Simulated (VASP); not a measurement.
# MnO2: structure and properties in VASP, part 7 of 8

Wanted: the relaxed cell of MnO2 and its properties. The start is a computed cell from the Materials Project.

VASP 6.6.1, plane waves and PAW; the level of theory is named at each step.

So far. Step 5 (Band structure (PBE + U)): There is no gap at this level; the bands overlap by 0.14 eV. Step 6 (Total and projected DOS (PBE + U)): The finer mesh and the other smearing move the Fermi level by -0.02 eV from the 5×5×7 run, a small shift, which tests the Fermi level alone. Of the states within 0.3 eV of the Fermi level, the largest shares in the PAW spheres are O p 51 % and Mn d 35 %. The rest lies in smaller channels or between the spheres.

## 8. Volume scan with PBE + U, volume scale 0.94

This step: PBE, DFT+U (Mn d 1 eV), spin-polarised from a ferromagnetic start; plane waves and PAW (Mn_pv, O) (VASP 6.6.1).

An equation of state needs energies on both sides of the minimum, all on one mesh and cutoff.

INCAR reads:

```
SYSTEM = MnO2
PREC = Accurate
ENCUT = 520
EDIFF = 1E-06
NELM = 100
ISMEAR = 0
SIGMA = 0.05
LREAL = .FALSE.
ALGO = Normal
GGA = PE
NBANDS = 34
ISPIN = 2
MAGMOM = 2.799 2.799 0.054 0.054 0.054 0.054
LDAU = .TRUE.
LDAUTYPE = 2
LDAUL = 2 -1
LDAUU = 1 0
LDAUJ = 0 0
LDAUPRINT = 1
LASPH = .TRUE.
LMAXMIX = 4
LORBIT = 11
LWAVE = .FALSE.
LCHARG = .FALSE.
KPAR = 2
ISIF = 2
```

POSCAR reads:

```
MnO2
1.0
    4.3606950854      0.0000000000      0.0000000000
    0.0000000000      4.3606950854      0.0000000000
    0.0000000000      0.0000000000      2.8363316693
Mn O
2 4
Direct
    0.5000000000      0.5000000000      0.5000000000
    0.0000000000      0.0000000000      0.0000000000
    0.8055697410      0.1944302590      0.5000000000
    0.6944302590      0.6944302590      0.0000000000
    0.1944302590      0.8055697410      0.5000000000
    0.3055697410      0.3055697410      0.0000000000
```

KPOINTS reads:

```
Automatic mesh
0
Gamma
5 5 7
0 0 0
```

Potentials, in the order of the species: Mn_pv and O (PBE family, release 64).

Launch:

```
$ mpirun -np 2 vasp_std
```

The log of the run:

```text
[... set-up lines as in an earlier step ...]
 entering main loop
       N       E                     dE             d eps       ncg     rms          rms(c)
DAV:   1     0.636477120465E+03    0.63648E+03   -0.27774E+04  3328   0.177E+03
DAV:   2    -0.169950092729E+01   -0.63818E+03   -0.58290E+03  3598   0.517E+02
DAV:   3    -0.603878540507E+02   -0.58688E+02   -0.57414E+02  3400   0.169E+02
DAV:   4    -0.615914759343E+02   -0.12036E+01   -0.11997E+01  3462   0.248E+01
DAV:   5    -0.616063701480E+02   -0.14894E-01   -0.14887E-01  3450   0.294E+00    0.465E+01
DAV:   6    -0.536025914572E+02    0.80038E+01   -0.10128E+02  3802   0.106E+02    0.493E+01
DAV:   7    -0.483841655333E+02    0.52184E+01   -0.62382E+01  3446   0.103E+02    0.218E+01
DAV:   8    -0.464732313630E+02    0.19109E+01   -0.57540E+00  3478   0.249E+01    0.840E+00
DAV:   9    -0.460837396635E+02    0.38949E+00   -0.12380E+00  4272   0.133E+01    0.351E+00
DAV:  10    -0.461005694589E+02   -0.16830E-01   -0.25495E-01  3404   0.378E+00    0.183E+00
DAV:  11    -0.461010594609E+02   -0.49000E-03   -0.18102E-02  3426   0.138E+00    0.783E-01
DAV:  12    -0.461003663897E+02    0.69307E-03   -0.31874E-03  3594   0.578E-01    0.258E-01
DAV:  13    -0.460998761984E+02    0.49019E-03   -0.78382E-04  4058   0.376E-01    0.104E-01
DAV:  14    -0.460998618126E+02    0.14386E-04   -0.19817E-04  3690   0.138E-01    0.448E-02
DAV:  15    -0.460998668782E+02   -0.50656E-05   -0.30164E-05  3486   0.632E-02    0.247E-02
DAV:  16    -0.460998667851E+02    0.93141E-07   -0.59688E-06  2878   0.179E-02
   1 F= -.46099867E+02 E0= -.46099797E+02  d E =-.138971E-03  mag=     5.9995
```

Elapsed: 38 s, on 2 MPI ranks of AMD EPYC 7R43, shared host; peak memory 0.37 GiB; 75 s of CPU time.

OUTCAR, selected parts (step 8):

```text
   ENCUT  =  520.0 eV  38.22 Ry    6.18 a.u.   8.11  8.11  5.27*2*pi/ulx,y,z

   NELECT =      50.0000    total number of electrons

atom =   1  type =  1  l = 2

 onsite density matrix

spin component  1

  0.6030  0.0000 -0.1973  0.0000  0.0000
  0.0000  0.7151  0.0000 -0.2388  0.0000
 -0.1973  0.0000  0.8256  0.0000  0.0000
  0.0000 -0.2388  0.0000  0.7151  0.0000
  0.0000  0.0000  0.0000  0.0000  0.9667

spin component  2

  0.2687  0.0000  0.1075  0.0000 -0.0000
  0.0000  0.2643  0.0000  0.1102  0.0000
  0.1075  0.0000  0.1666  0.0000  0.0000
  0.0000  0.1102  0.0000  0.2643  0.0000
 -0.0000  0.0000  0.0000  0.0000  0.1629

 occupancies and eigenvectors

  o =  0.0986  v =  0.0000  0.0000  0.0000  0.0000  0.0000 -0.5342  0.0000  0.8453 -0.0000 -0.0000      0.0000  0.0000  0.0000  0.0000  0.0000  0.0000  0.0000  0.0000  0.0000  0.0000
  o =  0.1542  v =  0.0000  0.0000  0.0000  0.0000  0.0000 -0.0000 -0.7071  0.0000  0.7071 -0.0000      0.0000  0.0000  0.0000  0.0000  0.0000  0.0000  0.0000  0.0000  0.0000  0.0000
  o =  0.1629  v =  0.0000  0.0000  0.0000  0.0000  0.0000 -0.0000 -0.0000  0.0000  0.0000  1.0000      0.0000  0.0000  0.0000  0.0000  0.0000  0.0000  0.0000  0.0000  0.0000  0.0000
  o =  0.3366  v =  0.0000  0.0000  0.0000  0.0000  0.0000 -0.8453 -0.0000 -0.5342 -0.0000 -0.0000      0.0000  0.0000  0.0000  0.0000  0.0000  0.0000  0.0000  0.0000  0.0000  0.0000
  o =  0.3745  v =  0.0000  0.0000  0.0000  0.0000  0.0000  0.0000 -0.7071  0.0000 -0.7071  0.0000      0.0000  0.0000  0.0000  0.0000  0.0000  0.0000  0.0000  0.0000  0.0000  0.0000
  o =  0.4763  v =  0.0000 -0.7071  0.0000 -0.7071 -0.0000  0.0000  0.0000  0.0000  0.0000  0.0000      0.0000  0.0000  0.0000  0.0000  0.0000  0.0000  0.0000  0.0000  0.0000  0.0000
  o =  0.4878  v =  0.8635  0.0000  0.5044  0.0000 -0.0000  0.0000  0.0000  0.0000  0.0000  0.0000      0.0000  0.0000  0.0000  0.0000  0.0000  0.0000  0.0000  0.0000  0.0000  0.0000
  o =  0.9408  v = -0.5044  0.0000  0.8635  0.0000 -0.0000  0.0000  0.0000  0.0000  0.0000  0.0000      0.0000  0.0000  0.0000  0.0000  0.0000  0.0000  0.0000  0.0000  0.0000  0.0000
  o =  0.9538  v =  0.0000 -0.7071  0.0000  0.7071 -0.0000  0.0000  0.0000  0.0000  0.0000  0.0000      0.0000  0.0000  0.0000  0.0000  0.0000  0.0000  0.0000  0.0000  0.0000  0.0000
  o =  0.9667  v =  0.0000  0.0000 -0.0000  0.0000 -1.0000  0.0000  0.0000  0.0000  0.0000  0.0000      0.0000  0.0000  0.0000  0.0000  0.0000  0.0000  0.0000  0.0000  0.0000  0.0000

atom =   2  type =  1  l = 2

 onsite density matrix

spin component  1

  0.6030  0.0000  0.1973  0.0000  0.0000
  0.0000  0.7151  0.0000  0.2388  0.0000
  0.1973  0.0000  0.8256  0.0000 -0.0000
  0.0000  0.2388  0.0000  0.7151  0.0000
  0.0000  0.0000 -0.0000  0.0000  0.9667

spin component  2

  0.2687  0.0000 -0.1075  0.0000  0.0000
  0.0000  0.2643  0.0000 -0.1102  0.0000
 -0.1075  0.0000  0.1666  0.0000  0.0000
  0.0000 -0.1102  0.0000  0.2643  0.0000
  0.0000  0.0000  0.0000  0.0000  0.1629

 occupancies and eigenvectors

  o =  0.0986  v =  0.0000  0.0000  0.0000  0.0000  0.0000 -0.5342 -0.0000 -0.8453  0.0000  0.0000      0.0000  0.0000  0.0000  0.0000  0.0000  0.0000  0.0000  0.0000  0.0000  0.0000
  o =  0.1542  v =  0.0000  0.0000  0.0000  0.0000  0.0000  0.0000 -0.7071  0.0000 -0.7071 -0.0000      0.0000  0.0000  0.0000  0.0000  0.0000  0.0000  0.0000  0.0000  0.0000  0.0000
  o =  0.1629  v =  0.0000  0.0000  0.0000  0.0000  0.0000 -0.0000  0.0000 -0.0000  0.0000 -1.0000      0.0000  0.0000  0.0000  0.0000  0.0000  0.0000  0.0000  0.0000  0.0000  0.0000
  o =  0.3366  v =  0.0000  0.0000  0.0000  0.0000  0.0000 -0.8453 -0.0000  0.5342  0.0000  0.0000      0.0000  0.0000  0.0000  0.0000  0.0000  0.0000  0.0000  0.0000  0.0000  0.0000
  o =  0.3745  v =  0.0000  0.0000  0.0000  0.0000  0.0000  0.0000 -0.7071  0.0000  0.7071 -0.0000      0.0000  0.0000  0.0000  0.0000  0.0000  0.0000  0.0000  0.0000  0.0000  0.0000
  o =  0.4763  v =  0.0000 -0.7071 -0.0000  0.7071 -0.0000  0.0000  0.0000  0.0000  0.0000  0.0000      0.0000  0.0000  0.0000  0.0000  0.0000  0.0000  0.0000  0.0000  0.0000  0.0000
  o =  0.4878  v =  0.8635  0.0000 -0.5044 -0.0000 -0.0000  0.0000  0.0000  0.0000  0.0000  0.0000      0.0000  0.0000  0.0000  0.0000  0.0000  0.0000  0.0000  0.0000  0.0000  0.0000
  o =  0.9408  v = -0.5044 -0.0000 -0.8635 -0.0000 -0.0000  0.0000  0.0000  0.0000  0.0000  0.0000      0.0000  0.0000  0.0000  0.0000  0.0000  0.0000  0.0000  0.0000  0.0000  0.0000
  o =  0.9538  v =  0.0000 -0.7071  0.0000 -0.7071 -0.0000  0.0000  0.0000  0.0000  0.0000  0.0000      0.0000  0.0000  0.0000  0.0000  0.0000  0.0000  0.0000  0.0000  0.0000  0.0000
  o =  0.9667  v = -0.0000 -0.0000 -0.0000 -0.0000  1.0000  0.0000  0.0000  0.0000  0.0000  0.0000      0.0000  0.0000  0.0000  0.0000  0.0000  0.0000  0.0000  0.0000  0.0000  0.0000

 E-fermi :   5.6404

 spin component 1
 k-point     1 :       0.0000    0.0000    0.0000
  band No.  band energies     occupation
    ...
     24       4.1013      1.00000
     25       4.5763      1.00000
     26       4.5763      1.00000
     27       5.1536      1.00000
     28       5.3426      1.00000
     29       5.6735      0.17498
     30       8.7136      0.00000
     31       8.7136      0.00000
     32       9.3851      0.00000
     33      13.7432      0.00000
    ...

 k-point     2 :       0.2000    0.0000    0.0000
  band No.  band energies     occupation
    ...
     24       4.2074      1.00000
     25       4.2640      1.00000
     26       4.3896      1.00000
     27       5.0140      1.00000
     28       5.2379      1.00000
     29       6.4320      0.00000
     30       8.6172      0.00000
     31       8.6499      0.00000
     32       9.2034      0.00000
     33      14.2826      0.00000
    ...

  Total        5.1624376      5.1624376      6.4092832     -0.0000000      0.0000000      0.0000000
  in kB      153.3546476    153.3546476    190.3932669     -0.0000000      0.0000000      0.0000000
  external PRESSURE =     165.7008541 kB  Pullay stress =       0.0000000 kB

 POSITION                                       TOTAL-FORCE (eV/Angst)
 -----------------------------------------------------------------------------------
      2.18035      2.18035      1.41817         0.000000      0.000000      0.000000
      0.00000      0.00000      0.00000         0.000000      0.000000      0.000000
      3.51284      0.84785      1.41817        -0.219729      0.219729      0.000000
      3.02820      3.02820      0.00000         0.219729      0.219729      0.000000
      0.84785      3.51284      1.41817         0.219729     -0.219729     -0.000000
      1.33250      1.33250      0.00000        -0.219729     -0.219729     -0.000000
 -----------------------------------------------------------------------------------
    total drift:                               -0.000000     -0.000000     -0.000000

  FREE ENERGIE OF THE ION-ELECTRON SYSTEM (eV)
  ---------------------------------------------------
  free  energy   TOTEN  =       -46.0998667851 eV

  energy  without entropy=      -46.0997278140  energy(sigma->0) =      -46.09979730

 magnetization (x)
# of ion       s       p       d       tot
------------------------------------------
    1        0.018   0.031   2.698   2.746
    2        0.018   0.031   2.698   2.746
    3       -0.000   0.078   0.000   0.078
    4       -0.000   0.078   0.000   0.078
    5       -0.000   0.078   0.000   0.078
    6       -0.000   0.078   0.000   0.078
--------------------------------------------------
tot          0.035   0.372   5.396   5.803

[... 4 parts as in an earlier step ...]

[... 17 further parts left out ...]
```

The gap is read on the k-mesh alone, so it is an upper bound where the band edges lie off the mesh. Direct gaps are counted within one spin. The scan keeps the cell's shape and the fractional positions fixed.

A gap read on the k-mesh alone can miss the band edges.

This step gave:

```yaml
bands: 34
irreducible_k_points: 24
free_energy_toten: -46.10 eV
energy_at_zero_smearing: -46.10 eV
fermi_energy: 5.640 eV
pressure: 16.57 GPa
metallic: no
valence_top_at_k: 0.4, 0.4, 0
conduction_bottom_at_k: 0, 0, 0
least_direct_gap_on_the_k_mesh_within_one_spin: 0.3309 eV
gap_on_the_k_mesh: 0.1002 eV
```

Spin moment in the PAW sphere by atom:

```tsv
atom	spin moment in the PAW sphere (μB)
Mn1	2.75
Mn2	2.75
O3	0.08
O4	0.08
O5	0.08
O6	0.08
```

Force by atom:

```tsv
atom	x (eV/Å)	y (eV/Å)	z (eV/Å)	size
Mn1	0.000	0.000	0.000	0.000
Mn2	0.000	0.000	0.000	0.000
O3	-0.220	0.220	0.000	0.311
O4	0.220	0.220	0.000	0.311
O5	0.220	-0.220	0.000	0.311
O6	-0.220	-0.220	0.000	0.311
```

The pressure here is 16.57 GPa.

## 9. Volume scan with PBE + U, volume scale 0.96

INCAR is that of step 8.

Changes to POSCAR since step 8:

```diff
@@ -2,5 +2,5 @@
 1.0
-    4.3606950854      0.0000000000      0.0000000000
-    0.0000000000      4.3606950854      0.0000000000
-    0.0000000000      0.0000000000      2.8363316693
+    4.3914052176      0.0000000000      0.0000000000
+    0.0000000000      4.3914052176      0.0000000000
+    0.0000000000      0.0000000000      2.8563064941
 Mn O
```

KPOINTS is that of step 8.

Launch:

```
$ mpirun -np 2 vasp_std
```

The log of the run:

```text
[... set-up lines as in an earlier step ...]
 entering main loop
       N       E                     dE             d eps       ncg     rms          rms(c)
DAV:   1     0.630261787002E+03    0.63026E+03   -0.27922E+04  3344   0.176E+03
DAV:   2    -0.254969704594E+01   -0.63281E+03   -0.57751E+03  3596   0.512E+02
DAV:   3    -0.606995334608E+02   -0.58150E+02   -0.57119E+02  3396   0.168E+02
DAV:   4    -0.618382711861E+02   -0.11387E+01   -0.11351E+01  3476   0.247E+01
DAV:   5    -0.618523102662E+02   -0.14039E-01   -0.14032E-01  3448   0.290E+00    0.450E+01
DAV:   6    -0.545627329454E+02    0.72896E+01   -0.10485E+02  3770   0.106E+02    0.514E+01
DAV:   7    -0.485394564551E+02    0.60233E+01   -0.64408E+01  3428   0.103E+02    0.212E+01
DAV:   8    -0.465968168215E+02    0.19426E+01   -0.59976E+00  3484   0.249E+01    0.829E+00
DAV:   9    -0.461837410284E+02    0.41308E+00   -0.12454E+00  4300   0.132E+01    0.353E+00
DAV:  10    -0.462004845946E+02   -0.16744E-01   -0.25462E-01  3426   0.374E+00    0.184E+00
DAV:  11    -0.462004841976E+02    0.39707E-06   -0.20501E-02  3432   0.155E+00    0.799E-01
DAV:  12    -0.461998759941E+02    0.60820E-03   -0.33972E-03  3550   0.566E-01    0.289E-01
DAV:  13    -0.461992698151E+02    0.60618E-03   -0.89405E-04  4152   0.398E-01    0.118E-01
DAV:  14    -0.461992559820E+02    0.13833E-04   -0.23674E-04  3720   0.152E-01    0.440E-02
DAV:  15    -0.461992608035E+02   -0.48214E-05   -0.39043E-05  3514   0.715E-02    0.274E-02
DAV:  16    -0.461992603908E+02    0.41267E-06   -0.70874E-06  2978   0.199E-02
   1 F= -.46199260E+02 E0= -.46199092E+02  d E =-.335945E-03  mag=     5.9995
```

Wall time 42 s (2 MPI ranks); peak memory 0.38 GiB.

OUTCAR, selected parts (step 9):

```text
   ENCUT  =  520.0 eV  38.22 Ry    6.18 a.u.   8.17  8.17  5.31*2*pi/ulx,y,z

   NELECT =      50.0000    total number of electrons

atom =   1  type =  1  l = 2

 onsite density matrix

spin component  1

  0.6035  0.0000 -0.1972  0.0000 -0.0000
  0.0000  0.7141  0.0000 -0.2389  0.0000
 -0.1972  0.0000  0.8246  0.0000 -0.0000
  0.0000 -0.2389  0.0000  0.7141  0.0000
 -0.0000  0.0000 -0.0000  0.0000  0.9653

spin component  2

  0.2631  0.0000  0.1061  0.0000 -0.0000
  0.0000  0.2596  0.0000  0.1086  0.0000
  0.1061  0.0000  0.1622  0.0000  0.0000
  0.0000  0.1086  0.0000  0.2596  0.0000
 -0.0000  0.0000  0.0000  0.0000  0.1602

 occupancies and eigenvectors

  o =  0.0951  v =  0.0000  0.0000  0.0000  0.0000  0.0000  0.5343  0.0000 -0.8453 -0.0000  0.0000      0.0000  0.0000  0.0000  0.0000  0.0000  0.0000  0.0000  0.0000  0.0000  0.0000
  o =  0.1511  v =  0.0000  0.0000  0.0000  0.0000  0.0000 -0.0000  0.7071  0.0000 -0.7071  0.0000      0.0000  0.0000  0.0000  0.0000  0.0000  0.0000  0.0000  0.0000  0.0000  0.0000
  o =  0.1602  v =  0.0000  0.0000  0.0000  0.0000  0.0000 -0.0000 -0.0000  0.0000  0.0000  1.0000      0.0000  0.0000  0.0000  0.0000  0.0000  0.0000  0.0000  0.0000  0.0000  0.0000
  o =  0.3302  v =  0.0000  0.0000  0.0000  0.0000  0.0000  0.8453  0.0000  0.5343  0.0000  0.0000      0.0000  0.0000  0.0000  0.0000  0.0000  0.0000  0.0000  0.0000  0.0000  0.0000
  o =  0.3682  v =  0.0000  0.0000  0.0000  0.0000  0.0000  0.0000 -0.7071  0.0000 -0.7071  0.0000      0.0000  0.0000  0.0000  0.0000  0.0000  0.0000  0.0000  0.0000  0.0000  0.0000
  o =  0.4752  v =  0.0000  0.7071  0.0000  0.7071 -0.0000  0.0000  0.0000  0.0000  0.0000  0.0000      0.0000  0.0000  0.0000  0.0000  0.0000  0.0000  0.0000  0.0000  0.0000  0.0000
  o =  0.4880  v = -0.8629  0.0000 -0.5054  0.0000 -0.0000  0.0000  0.0000  0.0000  0.0000  0.0000      0.0000  0.0000  0.0000  0.0000  0.0000  0.0000  0.0000  0.0000  0.0000  0.0000
  o =  0.9401  v = -0.5054  0.0000  0.8629  0.0000  0.0000  0.0000  0.0000  0.0000  0.0000  0.0000      0.0000  0.0000  0.0000  0.0000  0.0000  0.0000  0.0000  0.0000  0.0000  0.0000
  o =  0.9530  v =  0.0000  0.7071  0.0000 -0.7071 -0.0000  0.0000  0.0000  0.0000  0.0000  0.0000      0.0000  0.0000  0.0000  0.0000  0.0000  0.0000  0.0000  0.0000  0.0000  0.0000
  o =  0.9653  v =  0.0000 -0.0000  0.0000  0.0000 -1.0000  0.0000  0.0000  0.0000  0.0000  0.0000      0.0000  0.0000  0.0000  0.0000  0.0000  0.0000  0.0000  0.0000  0.0000  0.0000

atom =   2  type =  1  l = 2

 onsite density matrix

spin component  1

  0.6035  0.0000  0.1972  0.0000 -0.0000
  0.0000  0.7141  0.0000  0.2389  0.0000
  0.1972  0.0000  0.8246  0.0000  0.0000
  0.0000  0.2389  0.0000  0.7141  0.0000
 -0.0000  0.0000  0.0000  0.0000  0.9653

spin component  2

  0.2631  0.0000 -0.1061  0.0000 -0.0000
  0.0000  0.2596  0.0000 -0.1086  0.0000
 -0.1061  0.0000  0.1622  0.0000  0.0000
  0.0000 -0.1086  0.0000  0.2596  0.0000
 -0.0000  0.0000  0.0000  0.0000  0.1602

 occupancies and eigenvectors

  o =  0.0951  v =  0.0000  0.0000  0.0000  0.0000  0.0000 -0.5343  0.0000 -0.8453  0.0000  0.0000      0.0000  0.0000  0.0000  0.0000  0.0000  0.0000  0.0000  0.0000  0.0000  0.0000
  o =  0.1511  v =  0.0000  0.0000  0.0000  0.0000  0.0000  0.0000 -0.7071  0.0000 -0.7071  0.0000      0.0000  0.0000  0.0000  0.0000  0.0000  0.0000  0.0000  0.0000  0.0000  0.0000
  o =  0.1602  v =  0.0000  0.0000  0.0000  0.0000  0.0000 -0.0000 -0.0000 -0.0000  0.0000 -1.0000      0.0000  0.0000  0.0000  0.0000  0.0000  0.0000  0.0000  0.0000  0.0000  0.0000
  o =  0.3302  v =  0.0000  0.0000  0.0000  0.0000  0.0000 -0.8453  0.0000  0.5343  0.0000  0.0000      0.0000  0.0000  0.0000  0.0000  0.0000  0.0000  0.0000  0.0000  0.0000  0.0000
  o =  0.3682  v =  0.0000  0.0000  0.0000  0.0000  0.0000  0.0000 -0.7071  0.0000  0.7071  0.0000      0.0000  0.0000  0.0000  0.0000  0.0000  0.0000  0.0000  0.0000  0.0000  0.0000
  o =  0.4752  v =  0.0000  0.7071  0.0000 -0.7071 -0.0000  0.0000  0.0000  0.0000  0.0000  0.0000      0.0000  0.0000  0.0000  0.0000  0.0000  0.0000  0.0000  0.0000  0.0000  0.0000
  o =  0.4880  v =  0.8629  0.0000 -0.5054  0.0000  0.0000  0.0000  0.0000  0.0000  0.0000  0.0000      0.0000  0.0000  0.0000  0.0000  0.0000  0.0000  0.0000  0.0000  0.0000  0.0000
  o =  0.9401  v =  0.5054 -0.0000  0.8629  0.0000 -0.0000  0.0000  0.0000  0.0000  0.0000  0.0000      0.0000  0.0000  0.0000  0.0000  0.0000  0.0000  0.0000  0.0000  0.0000  0.0000
  o =  0.9530  v =  0.0000 -0.7071  0.0000 -0.7071  0.0000  0.0000  0.0000  0.0000  0.0000  0.0000      0.0000  0.0000  0.0000  0.0000  0.0000  0.0000  0.0000  0.0000  0.0000  0.0000
  o =  0.9653  v =  0.0000  0.0000  0.0000  0.0000  1.0000  0.0000  0.0000  0.0000  0.0000  0.0000      0.0000  0.0000  0.0000  0.0000  0.0000  0.0000  0.0000  0.0000  0.0000  0.0000

 E-fermi :   5.3225

 spin component 1
 k-point     1 :       0.0000    0.0000    0.0000
  band No.  band energies     occupation
    ...
     25       4.3460      1.00000
     26       4.3460      1.00000
     27       4.9129      1.00000
     28       5.0267      1.00000
     29       5.3068      0.67187
     30       8.3322      0.00000
     31       8.3322      0.00000
     32       8.9743      0.00000
     33      13.2933      0.00000
     34      16.6420      0.00000

 k-point     2 :       0.2000    0.0000    0.0000
  band No.  band energies     occupation
    ...
     24       3.9558      1.00000
     25       4.0132      1.00000
     26       4.1468      1.00000
     27       4.7738      1.00000
     28       4.9276      1.00000
     29       6.0761      0.00000
     30       8.2403      0.00000
     31       8.2715      0.00000
     32       8.7971      0.00000
     33      13.8340      0.00000
    ...

  Total        3.3254635      3.3254635      4.1091348      0.0000000      0.0000000      0.0000000
  in kB       96.7277159     96.7277159    119.5223535      0.0000000      0.0000000      0.0000000
  external PRESSURE =     104.3259284 kB  Pullay stress =       0.0000000 kB

 POSITION                                       TOTAL-FORCE (eV/Angst)
 -----------------------------------------------------------------------------------
      2.19570      2.19570      1.42815         0.000000      0.000000     -0.000000
      0.00000      0.00000      0.00000         0.000000      0.000000     -0.000000
      3.53758      0.85382      1.42815        -0.141635      0.141635     -0.000000
      3.04952      3.04952      0.00000         0.141635      0.141635     -0.000000
      0.85382      3.53758      1.42815         0.141635     -0.141635      0.000000
      1.34188      1.34188      0.00000        -0.141635     -0.141635      0.000000
 -----------------------------------------------------------------------------------
    total drift:                                0.000000      0.000000      0.000000

  FREE ENERGIE OF THE ION-ELECTRON SYSTEM (eV)
  ---------------------------------------------------
  free  energy   TOTEN  =       -46.1992603908 eV

  energy  without entropy=      -46.1989244462  energy(sigma->0) =      -46.19909242

 magnetization (x)
# of ion       s       p       d       tot
------------------------------------------
    1        0.018   0.030   2.716   2.764
    2        0.018   0.030   2.716   2.764
    3       -0.000   0.069   0.000   0.069
    4       -0.000   0.069   0.000   0.069
    5       -0.000   0.069   0.000   0.069
    6       -0.000   0.069   0.000   0.069
--------------------------------------------------
tot          0.035   0.337   5.433   5.805

[... 5 parts as in an earlier step ...]

[... 16 further parts left out ...]
```

This step gave:

```
free energy (TOTEN)     : -46.20 eV
energy at zero smearing : -46.20 eV
Fermi energy            : 5.322 eV
pressure                : 10.43 GPa
metallic                : yes
```

Force by atom:

```tsv
atom	x (eV/Å)	y (eV/Å)	z (eV/Å)	size
Mn1	0.000	0.000	0.000	0.000
Mn2	0.000	0.000	0.000	0.000
O3	-0.142	0.142	0.000	0.200
O4	0.142	0.142	0.000	0.200
O5	0.142	-0.142	0.000	0.200
O6	-0.142	-0.142	0.000	0.200
```

The pressure falls from 16.57 to 10.43 GPa.

The run ends at a pressure of 10.43 GPa, with forces up to 0.20 eV/Å.

(Part 7 of 8 ends here.)

[Lines on the potential files, build, host, timing and source positions are cut from VASP's logs without a mark.]

[Logs are printed without paths, hosts, clocks, repeated set-up lines and the standing remarks that a program may print on its own settings, such as how far it seeks lower states.]

[Hosts, paths, dates, database ids (printed as entryN), source tags and the programs' standing remarks are cut or masked in the printed files.]

[A measured line is paired with the nearest computed mode of its activity, which favours agreement.]

[In band tables of VASP the shares of atoms and orbitals are scaled to a sum of 1 inside the atoms' spheres.]
